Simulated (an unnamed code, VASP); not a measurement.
## Li2O in two plane-wave programs

One calculation is typed for both programs; each brings its own data sets and cutoff. How far apart do they land?

Main program and level: unnamed code; plane waves, with VASP 6.6.1 beside it; single point at PBE.

## (1) The structure

It takes space group Fm-3m (No. 225, cubic). Conventional cell: a = 4.610 Å, b = 4.610 Å, c = 4.610 Å, α = 90.00°, β = 90.00°, γ = 90.00°. O has 8 Li at 2.00 Å nearest. Nearest to Li lie 4 O at 2.00 Å. Farther neighbours and most contacts between anions are not listed.

## (2) the unnamed code: single point, PBE

The unnamed code runs on its default PAW (the set named soft_2) files.

With cell and atoms fixed, the geometry can't cause a difference; cores, projectors, grids and the points listed under the comparison can.

The input, input.yaml:

```yaml
crystal:
  lattice:
    - [-2.305, -2.305, -4.61]
    - [-2.305, -2.305, 4.61]
    - [-2.305, 4.61, 2.305]
  atoms:
    - { symbol: O, position: [0.6666666667, 0.0, 0.3333333333] }
    - { symbol: O, position: [0.5, 0.5, 0.0] }
    - { symbol: O, position: [0.0, 0.0, 0.0] }
    - { symbol: O, position: [0.8333333333, 0.5, 0.6666666667] }
    - { symbol: O, position: [0.3333333333, 0.0, 0.6666666667] }
    - { symbol: O, position: [0.1666666667, 0.5, 0.3333333333] }
    - { symbol: Li, position: [0.5416666667, 0.625, 0.3333333333] }
    - { symbol: Li, position: [0.375, 0.125, 0.0] }
    - { symbol: Li, position: [0.875, 0.625, 0.0] }
    - { symbol: Li, position: [0.7083333333, 0.125, 0.6666666667] }
    - { symbol: Li, position: [0.2083333333, 0.625, 0.6666666667] }
    - { symbol: Li, position: [0.0416666667, 0.125, 0.3333333333] }
    - { symbol: Li, position: [0.2916666667, 0.875, 0.3333333333] }
    - { symbol: Li, position: [0.125, 0.375, 0.0] }
    - { symbol: Li, position: [0.625, 0.875, 0.0] }
    - { symbol: Li, position: [0.4583333333, 0.375, 0.6666666667] }
    - { symbol: Li, position: [0.9583333333, 0.875, 0.6666666667] }
    - { symbol: Li, position: [0.7916666667, 0.375, 0.3333333333] }
hamiltonian:
  xc: pbe
  pseudopotentials: { kind: paw }
kpoints:
  mp_grid: { grid: [3, 3, 3] }
scf:
  occupations: { method: gaussian, width: 0.05 }
  n_extra_bands: 8
output:
  forces: true
  stress: true
  eigenvalues: true
```

Launch:

```sh
$ dft run input.yaml --threads 8 --pin off --max-ram 18432MiB --backend cpu --events-out ev --progress --plain --runs-dir out
```

Numbers of over 12 decimals in the logs are rounded to 6 here.

Output:

```text
scf.n_extra_bands = 8 over 36 filled bands (N_el = 72.0): the run solves 44 bands
Engine: dft, aarch64-unknown-linux-gnu
Pseudopotentials: kind: paw
Pseudopotential: O, paw, valence charge 6, recommended cutoff 420 eV (normal), O.paw
Pseudopotential: Li, paw, valence charge 3, recommended cutoff 420 eV (normal), Li.paw
Functional definition: PBE
  parameter kappa = 0.804
  parameter beta = 0.066725
  exchange = pbe_x(kappa = kappa, mu = beta*pi^2/3)
  correlation = pbe_c(beta = beta)
Crystal: 18 atoms, lattice volume = 146.958 Å³
Basis set: ecut = 420 eV, 2895 PW (Γ), exchange–correlation on 80×80×80 points (8 copies of the dense FFT grid, shifted against one another)
Bands: 44, of which v1, the nominal top of the filled ones, is band 36 counted from 1 (35 counted from 0)
Symmetry: 24 space group operations
Space group: Fm-3m (ITA 225), of the structure as read, at distance tolerance 5.3e-5 Å
k-points: 10 of 27
Non-local potential: O, projectors of the file, l = 0: 2, l = 1: 2, l = 2: 1
Non-local potential: Li, projectors of the file, l = 0: 3, l = 1: 2, l = 2: 1
PAW form: soft (Blöchl's): semilocal exchange-correlation on the pseudo side does not see the compensation charge
PAW one-centre angular grid: O, 110 points (default); XC on 64 Gauss nodes
PAW one-centre angular grid: Li, 110 points (default); XC on 64 Gauss nodes
Initial density: superposition of atomic densities (neutral atoms: chi_scale 0, normalization atom), corrected by the library's trained network
Initial wavefunctions: pseudopotential atomic-orbital guess
Functional: x = pbe(κ = 0.804, μ = 0.219515), c = pbe(β = 0.066725)
SCF iter   1: F=—  HF=-5879.173882 eV  |F-HF|=—  |Δ(HF+E_count)|=         —  Δρ=5.68e-4  dr2=1.62e-4  ethr=1.77e-3  ⟨swp⟩=11.3  Hψ=1953  notcnv=0  defer=1
preconditioner: auto → Resta (q_TF=auto, 2.422 Å⁻¹)  ε∞=3.8  [insulator: Δε(μ)=5.308 eV  Ē_g=12.654 eV  σ=0.050 eV  W_gap=1.00  n_scr=38 (ndim 8)  ℏωp=21.2 eV  f_vac=0.000  D(μ)=0.00/eV (n_scr^D=0)  ε∞_Penn≈3.8]
SCF iter   2: F=—  HF=-5879.171974 eV  |F-HF|=—  |Δ(HF+E_count)|=   1.91e-3  Δρ=2.93e-4  dr2=4.33e-5  ethr=2.25e-7  ⟨swp⟩=2.0  Hψ=878  notcnv=0  defer=1
SCF iter   3: F=—  HF=-5879.171996 eV  |F-HF|=—  |Δ(HF+E_count)|=   2.22e-5  Δρ=1.22e-4  dr2=1.28e-5  ethr=6.02e-8  ⟨swp⟩=2.0  Hψ=659  notcnv=0  defer=1
SCF iter   4: F=—  HF=-5879.171998 eV  |F-HF|=—  |Δ(HF+E_count)|=   1.74e-6  Δρ=9.02e-5  dr2=1.06e-5  ethr=1.78e-8  ⟨swp⟩=2.0  Hψ=659  notcnv=0  defer=1
SCF iter   5: F=—  HF=-5879.171996 eV  |F-HF|=—  |Δ(HF+E_count)|=   1.72e-6  Δρ=3.94e-5  dr2=2.12e-6  ethr=1.47e-8  ⟨swp⟩=2.1  Hψ=642  notcnv=0  defer=1
SCF iter   6: F=—  HF=-5879.171995 eV  |F-HF|=—  |Δ(HF+E_count)|=   3.98e-7  Δρ=1.03e-5  dr2=1.56e-7  ethr=2.94e-9  ⟨swp⟩=2.0  Hψ=583  notcnv=0  defer=1
SCF iter   7: F=-5879.171995 eV  HF=-5879.171995 eV  |F-HF|=7.84e-9  |Δ(HF+E_count)|=   3.55e-8  Δρ=2.63e-6  dr2=1.00e-8  ethr=1.39e-10  ⟨swp⟩=8.6  Hψ=1335  notcnv=0
SCF 1 converged in 7 iterations: F = -5879.171995 eV  dr2 = 1.00e-8
  greatest PAW one-centre occupation: 1.000 electrons in one spin orbital (limit 2), on the Li atom at site 17 (counted from 0), in its partial waves of l = 0
SCF converged after 7 iterations
Free energy (F): -5879.171995 eV
Harris-Foulkes:  -5879.171995 eV  (|F-HF|=7.84e-9)
Internal energy: -5879.171995 eV  (E = F + TS)
E sigma→0 (E₀):  -5879.171995 eV
Fermi energy:    5.629337 eV
--- Per-component energies (eV) ---
  E_band       = -1039.204857
  E_kinetic    = 1336.925895
  E_local      = -3399.843954  (includes V_loc(G=0)·N_el)
  E_nonlocal   = -108.414014
  E_hartree    = 1124.110656
  E_xc         = -585.640992
  E_vxc        = -749.506553  (∫ρ·V_xc dr)
  E_paw        = -1201.436239  (= ΣΔE_a)
  E_vpaw       = -366.608499  (= ΣTr[D̂ρ^β])
  E_aug_tail   = 0.015717  (compensation charges beyond the density's cutoff)
  E_ewald      = -3044.889064
  E_smearing   = -0.000000  (= −TS)
  E_closure    = -0.000000  (closes the sum)
  Σ components = -5879.171995   (vs F -5879.171995, Δ=0.00e0)
--- Forces (eV/Å), atoms counted from 1 ---
  atom   1  O      0.00000000     0.00000000     0.00000000
  atom   2  O      0.00000000     0.00000000     0.00000000
  atom   3  O     -0.00000000     0.00000000     0.00000000
  atom   4  O      0.00000000     0.00000000     0.00000000
  atom   5  O      0.00000000     0.00000000     0.00000000
  atom   6  O      0.00000000    -0.00000000    -0.00000000
  atom   7  Li     0.00000679     0.00000679     0.00000894
  atom   8  Li     0.00000679     0.00000679     0.00000894
  atom   9  Li     0.00000679     0.00000679     0.00000894
  atom  10  Li     0.00000679     0.00000679     0.00000894
  atom  11  Li     0.00000679     0.00000679     0.00000894
  atom  12  Li     0.00000679     0.00000679     0.00000894
  atom  13  Li    -0.00000679    -0.00000679    -0.00000894
  atom  14  Li    -0.00000679    -0.00000679    -0.00000894
  atom  15  Li    -0.00000679    -0.00000679    -0.00000894
  atom  16  Li    -0.00000679    -0.00000679    -0.00000894
  atom  17  Li    -0.00000679    -0.00000679    -0.00000894
  atom  18  Li    -0.00000679    -0.00000679    -0.00000894
  max |Σ_I F_I| component: 2.02e-18 eV/Å
--- Stress (GPa, compression-positive) ---
        0.846779       0.001485      -0.000473
        0.001485       0.846779      -0.000473
       -0.000473      -0.000473       0.846071
  P = ⅓ Tr σ = 0.8465 GPa (8.465 kbar)
--- Band table (eV; the first three rows and the last of 10) ---
  k-point 0: bands = [... 32 lower, 2.5251, 2.9730, 2.9730, 2.9730, 8.2852, 10.3563, 10.3563, 10.5424, ... 4 higher]
  k-point 1: bands = [... 32 lower, 2.4487, 2.6161, 2.6291, 2.9105, 8.3567, 9.0743, 10.2202, 10.5700, ... 4 higher]
  k-point 2: bands = [... 32 lower, 2.6278, 2.6278, 2.8516, 2.8516, 8.9893, 10.3563, 10.3563, 10.5424, ... 4 higher]
  k-point 9: bands = [... 32 lower, 2.6278, 2.6278, 2.6278, 2.6278, 8.7178, 8.9731, 8.9731, 10.5561, ... 4 higher]
```

Wall time 0.92 s (8 threads of Arm Neoverse V2, shared host); peak memory 0.65 GiB; 5.2 s of CPU time.

Reading the cycles: dr2 is the Hartree energy of the density residual (eV), the measure of convergence; HF is the Harris–Foulkes estimate of the energy, which meets the free energy F at convergence.

The run ends at a pressure of 0.85 GPa.

## (3) VASP: single point, PBE

The same cell, functional, mesh and smearing now go to VASP, with its own data sets and cutoff.

Lines of VASP's logs that name or quote its potential files are left out.

The input, INCAR:

```
SYSTEM = Li2O
PREC = Accurate
ENCUT = 500
EDIFF = 1E-05
NELM = 100
ISMEAR = 0
SIGMA = 0.05
LREAL = .FALSE.
ALGO = Normal
GGA = PE
NBANDS = 54
LWAVE = .FALSE.
LCHARG = .FALSE.
KPAR = 2
NCORE = 4
ICORELEVEL = 1
```

The input, POSCAR:

```
Li2O
1.0
   -2.3050000000     -2.3050000000     -4.6100000000
   -2.3050000000     -2.3050000000      4.6100000000
   -2.3050000000      4.6100000000      2.3050000000
O O Li
1 5 12
Direct
    0.6666666667      0.0000000000      0.3333333333
    0.5000000000      0.5000000000      0.0000000000
    0.0000000000      0.0000000000      0.0000000000
    0.8333333333      0.5000000000      0.6666666667
    0.3333333333      0.0000000000      0.6666666667
    0.1666666667      0.5000000000      0.3333333333
    0.5416666667      0.6250000000      0.3333333333
    0.3750000000      0.1250000000      0.0000000000
    0.8750000000      0.6250000000      0.0000000000
    0.7083333333      0.1250000000      0.6666666667
    0.2083333333      0.6250000000      0.6666666667
    0.0416666667      0.1250000000      0.3333333333
    0.2916666667      0.8750000000      0.3333333333
    0.1250000000      0.3750000000      0.0000000000
    0.6250000000      0.8750000000      0.0000000000
    0.4583333333      0.3750000000      0.6666666667
    0.9583333333      0.8750000000      0.6666666667
    0.7916666667      0.3750000000      0.3333333333
```

The input, KPOINTS:

```
Automatic mesh
0
Gamma
3 3 3
0 0 0
```

Potentials, in the order of the species: O, O and Li_sv (PBE family, release 64).

Launch:

```sh
$ mpirun -np 8 vasp_std
```

Output:

```text
[banner, memory and clock lines left out]
running    8 mpi-ranks, on    1 nodes
 distrk:  each k-point on    4 cores,    2 groups
 distr:  one band on    4 cores,    1 groups

 POSCAR found type information on POSCAR O O Li
 POSCAR found :  3 types and      18 ions
|                                                                             |
|               ----> ADVICE to this user running VASP <----                  |
|                                                                             |
|     You have a (more or less) 'large supercell' and for larger cells it     |
|     might be more efficient to use real-space projection operators.         |
|     Therefore, try LREAL= Auto in the INCAR file.                           |
|     Mind: For very accurate calculation, you might also keep the            |
|     reciprocal projection scheme (i.e. LREAL=.FALSE.).                      |
|                                                                             |

 LDA part: xc-table for (Slater+PW92), standard interpolation
 POSCAR, INCAR and KPOINTS ok, starting setup
 FFT: planning ... GRIDC
 FFT: planning ... GRID_SOFT
 FFT: planning ... GRID
 WAVECAR not read
 entering main loop
       N       E                     dE             d eps       ncg     rms          rms(c)
DAV:   1     0.624332043106E+03    0.62433E+03   -0.31549E+04  1080   0.149E+03
DAV:   2    -0.131431253082E+02   -0.63748E+03   -0.59257E+03  1200   0.412E+02
DAV:   3    -0.871455517314E+02   -0.74002E+02   -0.73488E+02  1590   0.114E+02
DAV:   4    -0.960697718142E+02   -0.89242E+01   -0.88323E+01  1660   0.381E+01
DAV:   5    -0.967451059592E+02   -0.67533E+00   -0.67516E+00  1680   0.888E+00    0.184E+01
DAV:   6    -0.857863668469E+02    0.10959E+02   -0.38243E+01  1208   0.225E+01    0.649E+00
DAV:   7    -0.860721098423E+02   -0.28574E+00   -0.53408E+00  1602   0.631E+00    0.423E+00
DAV:   8    -0.860853039949E+02   -0.13194E-01   -0.60751E-01  1328   0.368E+00    0.111E+00
DAV:   9    -0.860729413263E+02    0.12363E-01   -0.14758E-01  1400   0.133E+00    0.241E-01
DAV:  10    -0.860777327811E+02   -0.47915E-02   -0.17530E-02  1560   0.419E-01    0.887E-02
DAV:  11    -0.860779347364E+02   -0.20196E-03   -0.92336E-04  1632   0.104E-01    0.608E-02
DAV:  12    -0.860778834699E+02    0.51267E-04   -0.18442E-04  1266   0.580E-02    0.748E-03
DAV:  13    -0.860778800510E+02    0.34189E-05   -0.29392E-05  1376   0.197E-02
   1 F= -.86077880E+02 E0= -.86077880E+02  d E =-.380193E-20
```

Hardware: 8 MPI ranks of Intel Xeon 6975P-C (Granite Rapids), shared host.

OUTCAR, selected parts (step 3):

```text
ion  position               nearest neighbor table
   1  0.667  0.000  0.333-  15 2.00  17 2.00  12 2.00  13 2.00   7 2.00   8 2.00  18 2.00  10 2.00

  LATTYP: Found a base centered monoclinic cell.
 ALAT       =     5.6460738571
 B/A-ratio  =     1.7320508076
 C/A-ratio  =     1.0000000000
 COS(beta)  =    -0.3333333333

 Subroutine GETGRP returns: Found  4 space group operations
 (whereof  2 operations were pure point group operations)

The static configuration has the point symmetry C_2 .
 The point group associated with its full space group is C_2h.

 Found     10 irreducible k-points:

   k-points           NKPTS =     10   k-points in BZ     NKDIM =     10   number of bands    NBANDS=     54

   dimension x,y,z NGX =    42 NGY =   42 NGZ =   42
   dimension x,y,z NGXF=    84 NGYF=   84 NGZF=   84

   ENCUT  =  500.0 eV  36.75 Ry    6.06 a.u.  10.29 10.29 10.29*2*pi/ulx,y,z

   NELECT =      72.0000    total number of electrons

 k-points in reciprocal lattice and weights: Automatic mesh
   0.00000000  0.00000000  0.00000000       0.037
   0.33333333  0.00000000 -0.00000000       0.148
   0.00000000  0.33333333  0.00000000       0.074
   0.33333333  0.33333333  0.00000000       0.148
  -0.33333333  0.33333333  0.00000000       0.148
   0.00000000  0.00000000  0.33333333       0.074
   0.33333333  0.00000000  0.33333333       0.074
   0.00000000  0.33333333  0.33333333       0.148
   0.33333333  0.33333333  0.33333333       0.074
   0.33333333 -0.33333333  0.33333333       0.074

 the core state eigenenergies are
   1-  1s   -501.5736
   2-  1s   -501.5735
   3-  1s   -501.5735
   4-  1s   -501.5735
   5-  1s   -501.5735
   6-  1s   -501.5734
   7-
   8-
   9-
  10-
  11-
  12-
  13-
  14-
  15-
  16-
  17-
  18-

 E-fermi :   1.6954

 k-point     1 :       0.0000    0.0000    0.0000
  band No.  band energies     occupation
    ...
     32       0.9256      2.00000
     33       0.9256      2.00000
     34       1.3743      2.00000
     35       1.3743      2.00000
     36       1.3743      2.00000
     37       6.7047      0.00000
     38       8.7414      0.00000
     39       8.7414      0.00000
     40       8.9280      0.00000
     41       8.9280      0.00000
    ...

 k-point     2 :       0.3333    0.0000   -0.0000
  band No.  band energies     occupation
    ...
     32       0.5167      2.00000
     33       0.6753      2.00000
     34       0.8682      2.00000
     35       1.0342      2.00000
     36       1.2539      2.00000
     37       7.5187      0.00000
     38       8.2448      0.00000
     39       8.3825      0.00000
     40       8.6993      0.00000
     41       8.8399      0.00000
    ...

 k-point     3 :       0.0000    0.3333    0.0000
  band No.  band energies     occupation
    ...
     32       0.5333      2.00000
     33       1.0284      2.00000
     34       1.0285      2.00000
     35       1.2521      2.00000
     36       1.2521      2.00000
     37       7.4018      0.00000
     38       8.7414      0.00000
     39       8.7414      0.00000
     40       8.9280      0.00000
     41       8.9280      0.00000
    ...

  Total        0.6152361      0.6152361      0.6152196      0.0022087     -0.0009993     -0.0009993
  in kB        6.7074637      6.7074637      6.7072842      0.0240802     -0.0108943     -0.0108945
  external PRESSURE =       6.7074039 kB  Pullay stress =       0.0000000 kB

  energy-cutoff  :      500.00
  volume of cell :      146.96
      direct lattice vectors                 reciprocal lattice vectors
    -2.305000000 -2.305000000 -4.610000000    -0.180766450 -0.036153290 -0.108459870
    -2.305000000 -2.305000000  4.610000000    -0.108459870 -0.108459870  0.108459870
    -2.305000000  4.610000000  2.305000000    -0.144613160  0.144613160  0.000000000

 POSITION                                       TOTAL-FORCE (eV/Angst)
 -----------------------------------------------------------------------------------
     -2.30500     -0.00000     -2.30500        -0.000000     -0.000000      0.000000
     -2.30500     -2.30500      0.00000         0.000018     -0.000018      0.000000
      0.00000      0.00000      0.00000         0.000046     -0.000046      0.000000
     -4.61000      0.00000      0.00000        -0.000018      0.000018      0.000000
     -2.30500      2.30500      0.00000        -0.000046      0.000046      0.000000
     -2.30500     -0.00000      2.30500        -0.000000     -0.000000      0.000000
     -3.45750     -1.15250      1.15250         0.000444      0.000444     -0.000557
     -1.15250     -1.15250     -1.15250         0.000482      0.000483     -0.000606
     -3.45750     -3.45750     -1.15250         0.000538      0.000455     -0.000576
     -3.45750      1.15250     -1.15250         0.000483      0.000482     -0.000606
     -3.45750      1.15250      3.45750         0.000455      0.000538     -0.000576
     -1.15250      1.15250      1.15250         0.000522      0.000522     -0.000552
     -3.45750     -1.15250      3.45750        -0.000522     -0.000522      0.000552
     -1.15250     -1.15250      1.15250        -0.000455     -0.000538      0.000576
     -3.45750     -3.45750      1.15250        -0.000483     -0.000482      0.000606
     -3.45750      1.15250      1.15250        -0.000538     -0.000455      0.000576
     -5.76250     -1.15250      1.15250        -0.000482     -0.000483      0.000606
     -3.45750     -1.15250     -1.15250        -0.000444     -0.000444      0.000557
 -----------------------------------------------------------------------------------
    total drift:                                0.000000     -0.000002     -0.000001

  FREE ENERGIE OF THE ION-ELECTRON SYSTEM (eV)
  ---------------------------------------------------
  free  energy   TOTEN  =       -86.0778800510 eV

  energy  without entropy=      -86.0778800510  energy(sigma->0) =      -86.07788005

[... 3 further parts left out ...]
```

The run ends at a pressure of 0.67 GPa, with forces up to 9.2e-4 eV/Å.

## (4) Comparison

Known differences besides the potentials themselves: the cutoff is 420 eV in the unnamed code and 500 eV in VASP; VASP leaves aspherical gradient terms in its spheres out (LASPH is not set), the unnamed code keeps them. Total energies have different zeros and are not compared.

The two programs side by side:

```csv
quantity,unnamed code,VASP,difference
pressure (GPa),0.85,0.67,+0.18
pressure without the unnamed code's Pulay correction (GPa),0.36,0.67,-0.32
gap on the k mesh (eV),5.312,5.330,-0.018
```

A gap on the mesh is an upper bound, since the band edges may lie between its points. The unnamed code's pressure holds a Pulay correction of 0.49 GPa; VASP's holds none.

## (5) Results

| Item | Value |
| --- | --- |
| difference in gap on the k mesh (single point, PBE) | -0.018 eV |

In words: The difference in gap on the k mesh is -0.018 eV (single point, PBE), within the 0.08 eV picked in this series as the mark of a large difference. How closely two codes agree says nothing of how well the functional describes the real material.

[Lines on the potential files, build, host, timing and source positions are cut from VASP's logs without a mark.]

[Logs are printed without paths, hosts, clocks, repeated set-up lines and the standing remarks that a program may print on its own settings, such as how far it seeks lower states.]

[Hosts, paths, dates, database ids (printed as entryN), source tags and the programs' standing remarks are cut or masked in the printed files.]
